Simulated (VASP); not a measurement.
# TaGa3 (I4/mmm) in VASP: single point with PBEsol

Aim: the single point of TaGa3 with PBEsol.

Program: VASP 6.6.1. These are calculated values, not measurements. Logs are shortened: lines on timing, memory, paths and dates and some standing lists are left out, and cuts for length are marked.

## (1) The cell of the first run

The structure is tetragonal, space group I4/mmm (No. 139). The conventional cell has a = 3.796 Å, b = 3.796 Å, c = 8.704 Å, α = 90.00°, β = 90.00°, γ = 90.00°. Within 3.5 Å of Ta (site symmetry 4/mmm) lie 12 Ga at 2.68 to 2.89 Å. Within 3.5 Å of Ga (site symmetry -4m2) lie 8 Ga at 2.68 to 2.89 Å and 4 Ta at 2.89 Å. Ga (site symmetry 4/mmm) has 4 Ta at 2.68 Å and 8 Ga at 2.89 Å within 3.5 Å.

## (2) Single point, PBEsol

INCAR

```
SYSTEM = TaGa3
ALGO = Normal ; EDIFF = 1E-7
ENCUT = 520 ; GGA = PS
ISIF = 2 ; ISMEAR = 0
LASPH = .True. ; LCHARG = .False.
LREAL = .False. ; LWAVE = .False.
NBANDS = 33 ; NELM = 100
PREC = Accurate ; SIGMA = 0.1
```

KPOINTS

```
k-points
0
Gamma
  6 6 6
  0 0 0
```

POSCAR

```
TaGa3
1.0
   -1.8980000000      1.8980000000      4.3520000000
    1.8980000000     -1.8980000000      4.3520000000
    1.8980000000      1.8980000000     -4.3520000000
Ta Ga
1 3
Direct
    0.0000000000      0.0000000000      0.0000000000
    0.7500000000      0.2500000000      0.5000000000
    0.2500000000      0.7500000000      0.5000000000
    0.5000000000      0.5000000000      0.0000000000
```

Potentials or basis: VASP PAW PBE potentials, release 64 (Ta_pv, Ga_d).

Run with:

```sh
cat potpaw_PBE.64/Ta_pv/POTCAR potpaw_PBE.64/Ga_d/POTCAR > POTCAR
mpirun -np 1 vasp_std > vasp.out
```

OUTCAR:

```text
SYSTEM = TaGa3
   EDIFF = 1E-7
   ENCUT = 520
   GGA = PS
   ISIF = 2
   ISMEAR = 0
   LASPH = .True.
   LREAL = .False.
   NELM = 100
   PREC = Accurate

 ion  position               nearest neighbor table
   1  0.000  0.000  0.000-   4 2.68   4 2.68   4 2.68   4 2.68   3 2.89   2 2.89   3 2.89   2 2.89
                             2 2.89   2 2.89   3 2.89   3 2.89
   2  0.750  0.250  0.500-   3 2.68   3 2.68   3 2.68   3 2.68   4 2.89   1 2.89   4 2.89   1 2.89
                             4 2.89   4 2.89   1 2.89   1 2.89
   3  0.250  0.750  0.500-   2 2.68   2 2.68   2 2.68   2 2.68   4 2.89   1 2.89   4 2.89   1 2.89
                             1 2.89   1 2.89   4 2.89   4 2.89
   4  0.500  0.500  0.000-   1 2.68   1 2.68   1 2.68   1 2.68   3 2.89   2 2.89   3 2.89   2 2.89
                             3 2.89   3 2.89   2 2.89   2 2.89

  LATTYP: Found a body centered tetragonal cell.
 ALAT       =     3.7960000000
 C/A-ratio  =     2.2929399368

  Lattice vectors:

 A1 = (  -1.8980000000,   1.8980000000,   4.3520000000)
 A2 = (   1.8980000000,  -1.8980000000,   4.3520000000)
 A3 = (   1.8980000000,   1.8980000000,  -4.3520000000)

Analysis of symmetry for initial positions (statically):
=====================================================================
 Subroutine PRICEL returns:
 Original cell was already a primitive cell.

 Routine SETGRP: Setting up the symmetry group for a
 body centered tetragonal supercell.

 Subroutine GETGRP returns: Found 16 space group operations
 (whereof 16 operations were pure point group operations)
 out of a pool of 16 trial point group operations.

The static configuration has the point symmetry D_4h.

Analysis of symmetry for dynamics (positions and initial velocities):
=====================================================================
 Subroutine PRICEL returns:
 Original cell was already a primitive cell.

 Routine SETGRP: Setting up the symmetry group for a
 body centered tetragonal supercell.

 Subroutine GETGRP returns: Found 16 space group operations
 (whereof 16 operations were pure point group operations)
 out of a pool of 16 trial point group operations.

The dynamic configuration has the point symmetry D_4h.

 Subroutine INISYM returns: Found 16 space group operations
 (whereof 16 operations are pure point group operations),
 and found     1 'primitive' translations

----------------------------------------------------------------------------------------

[... 92 lines left out ...]
   LSORBIT =      F    spin-orbit coupling
   LASPH  =      T    aspherical Exc in radial PAW
   ENCUT  =  520.0 eV  38.22 Ry    6.18 a.u.   9.51  9.51  9.51*2*pi/ulx,y,z
   NELM   =    100;   NELMIN=  2; NELMDL= -5     # of ELM steps
   EDIFF  = 0.1E-06   stopping-criterion for ELM
   LREAL  =      F    real-space projection
   EDIFFG = 0.1E-05   stopping-criterion for IOM
   NSW    =      0    number of steps for IOM
   IBRION =     -1    ionic relax: 0-MD 1-quasi-New 2-CG
   NFREE  =      0    steps in history (QN), initial steepest desc. (CG)
   ISIF   =      2    stress and relaxation
   ISYM   =      2    0-nonsym 1-usesym 2-fastsym
   POTIM  = 0.5000    time-step for ionic-motion
   TEBEG  =    0.0;   TEEND  =   0.0 temperature during run
   PSTRESS=    0.0 pullay stress
   NELECT =      50.0000    total number of electrons
   NUPDOWN=      -1.0000    fix difference up-down
   EMIN   =  10.00;   EMAX   =-10.00  energy-range for DOS
   EFERMI =   0.00;   METHOD = LEGACY
   ISMEAR =     0;   SIGMA  =   0.10  broadening in eV -4-tet -1-fermi 0-gaus
   EFERMI_NEDOS =   21; number of points for ismear=-14 and -15
   IALGO  =     38    algorithm
   IMIX   =      4    mixing-type and parameters
     AMIX     =   0.40;   BMIX     =  1.00
     AMIX_MAG =   1.60;   BMIX_MAG =  1.00
  volume/ion in A,a.u.               =      15.68       105.80
  Fermi-wavevector in a.u.,A,eV,Ry     =   1.518044  2.868687 31.354055  2.304458
  Thomas-Fermi vector in A             =   2.627218
   LORBIT       =      0    0 simple, 1 ext, 2 COOP (PROOUT), +10 PAW based schemes
   GGA     = PS    functional components
   LHFCALC =     F    Hartree Fock is set to
   AEXX    =    0.0000 exact exchange contribution
   IVDW    =     0    specifies the selected vdW correction
   LEPSILON=     F    determine dielectric tensor
   LRPA    =     F    only Hartree local field effects (RPA)
 non-spin polarized calculation
 Gauss-broadening in eV      SIGMA  =   0.10
  energy-cutoff  :      520.00
  volume of cell :       62.71
 maximum number of plane-waves:      1702
 NGX is ok and might be reduce to    40
   NGX = 19   NGY = 19   NGZ = 19

 number of electron      49.9999987 magnetization

 Free energy of the ion-electron system (eV)
  ---------------------------------------------------
  ext. energy  EPLUGINS =         0.00000000
  ---------------------------------------------------
  free energy    TOTEN  =       -23.50715155 eV

  energy without entropy =      -23.50113087  energy(sigma->0) =      -23.50414121

 E-fermi :   7.5882     XC(G=0): -12.4906

 val. band max:        7.5659519743   @ k =   0.5000   0.5000   0.3333
 cond. band min:       7.6331097632   @ k =  -0.3333   0.5000   0.3333
 fundamental gap:      0.0671577889
 Fermi energy:         7.5882070085

 k-point     1 :       0.0000    0.0000    0.0000
  band No.  band energies     occupation
      1     -27.3073      2.00000
      2     -27.3073      2.00000
      3     -27.1203      2.00000
      4      -8.0107      2.00000
      5      -7.9256      2.00000
      6      -7.8699      2.00000
[... 853 lines left out ...]
     32      13.1983      0.00000
     33      14.7839      0.00000

 [... further k-points ...]
[... 5 lines left out ...]
  --------------------------------------------------------------------------------------
  -------------------------------------------------------------------------------------
  Total       -0.7743995     -0.7743995     -0.9827604      0.0000000     -0.0000000      0.0000000
  in kB      -19.7849236    -19.7849236    -25.1082776      0.0000000     -0.0000000      0.0000000
  external PRESSURE =     -21.5593749 kB  Pullay stress =       0.0000000 kB

 VOLUME and BASIS-vectors are now :
 -----------------------------------------------------------------------------
  energy-cutoff  :      520.00
  volume of cell :       62.71
      direct lattice vectors                 reciprocal lattice vectors
    -1.898000000  1.898000000  4.352000000     0.000000000  0.263435195  0.114889706
     1.898000000 -1.898000000  4.352000000     0.263435195  0.000000000  0.114889706
     1.898000000  1.898000000 -4.352000000     0.263435195  0.263435195  0.000000000

 POSITION                                       TOTAL-FORCE (eV/Angst)
 -----------------------------------------------------------------------------------
      0.00000      0.00000      0.00000         0.000000     -0.000000     -0.000000
     -0.00000      1.89800      2.17600        -0.000000      0.000000      0.000000
      1.89800     -0.00000      2.17600         0.000000     -0.000000     -0.000000
      0.00000      0.00000      4.35200         0.000000     -0.000000     -0.000000
 -----------------------------------------------------------------------------------
    total drift:                               -0.000000     -0.000000      0.000000

  FREE ENERGIE OF THE ION-ELECTRON SYSTEM (eV)
  ---------------------------------------------------
  free  energy   TOTEN  =       -23.5071515508 eV

  energy  without entropy=      -23.5011308731  energy(sigma->0) =      -23.50414121
```

OSZICAR:

```text
N       E                     dE             d eps       ncg     rms          rms(c)
DAV:   1     0.380181106708E+03    0.38018E+03   -0.24636E+04  2180   0.281E+03
DAV:   2     0.177427409128E+02   -0.36244E+03   -0.35092E+03  2068   0.549E+02
DAV:   3    -0.230651600632E+02   -0.40808E+02   -0.39848E+02  2346   0.150E+02
DAV:   4    -0.243346211704E+02   -0.12695E+01   -0.12593E+01  2412   0.285E+01
DAV:   5    -0.243639471671E+02   -0.29326E-01   -0.29312E-01  2606   0.421E+00    0.136E+01
DAV:   6    -0.236384150472E+02    0.72553E+00   -0.18888E+00  2262   0.994E+00    0.589E+00
DAV:   7    -0.235306672604E+02    0.10775E+00   -0.23435E-01  2605   0.507E+00    0.265E+00
DAV:   8    -0.235082753189E+02    0.22392E-01   -0.51920E-02  2284   0.274E+00    0.239E-01
DAV:   9    -0.235071739609E+02    0.11014E-02   -0.52575E-03  2430   0.141E+00    0.958E-02
DAV:  10    -0.235071491548E+02    0.24806E-04   -0.13021E-03  2316   0.609E-01    0.362E-02
DAV:  11    -0.235071489056E+02    0.24921E-06   -0.26421E-04  2384   0.367E-01    0.955E-03
DAV:  12    -0.235071506164E+02   -0.17108E-05   -0.53472E-05  2635   0.920E-02    0.403E-03
DAV:  13    -0.235071514394E+02   -0.82300E-06   -0.83914E-06  2230   0.284E-02    0.162E-03
DAV:  14    -0.235071515191E+02   -0.79781E-07   -0.12350E-06  2064   0.325E-02    0.483E-04
DAV:  15    -0.235071515508E+02   -0.31683E-07   -0.41947E-07  2039   0.668E-03
   1 F= -.23507152E+02 E0= -.23504141E+02  d E =-.602068E-02
```

Wall time 93 s (1 thread of Intel Xeon Platinum 8259CL at 2.50GHz (Skylake/Cascade Lake), shared host); peak memory 0.26 GiB.

What came out:

- Free energy: -23.5072 eV
- Pressure: -2.2 GPa
- Band gap on the k mesh: zero (bands 25 and 26 overlap by 0.62 eV)

Levels at points of the mesh, in eV from the Fermi level:
```tsv
k point	band 22	band 23	band 24	band 25	band 26	band 27	band 28	band 29
(0.00, 0.00, 0.00)	-2.87	-2.50	-2.50	-0.44	0.53	1.35	1.35	3.31
(0.50, 0.00, 0.00)	-4.70	-2.68	-1.60	-0.44	1.18	2.08	2.20	2.89
(0.50, 0.50, 0.00)	-4.77	-3.86	-3.64	-2.48	1.49	1.71	1.78	2.83
(0.50, 0.50, 0.50)	-1.89	-1.89	-1.36	0.15	0.15	0.57	3.14	3.78
```

Caveat: the PAW data sets were made with another functional, which shifts forces and pressure a little; spin-orbit coupling is left out, which moves the levels of the heavy elements.

The gap in the log of VASP goes by the Fermi energy; the results here count the filled bands.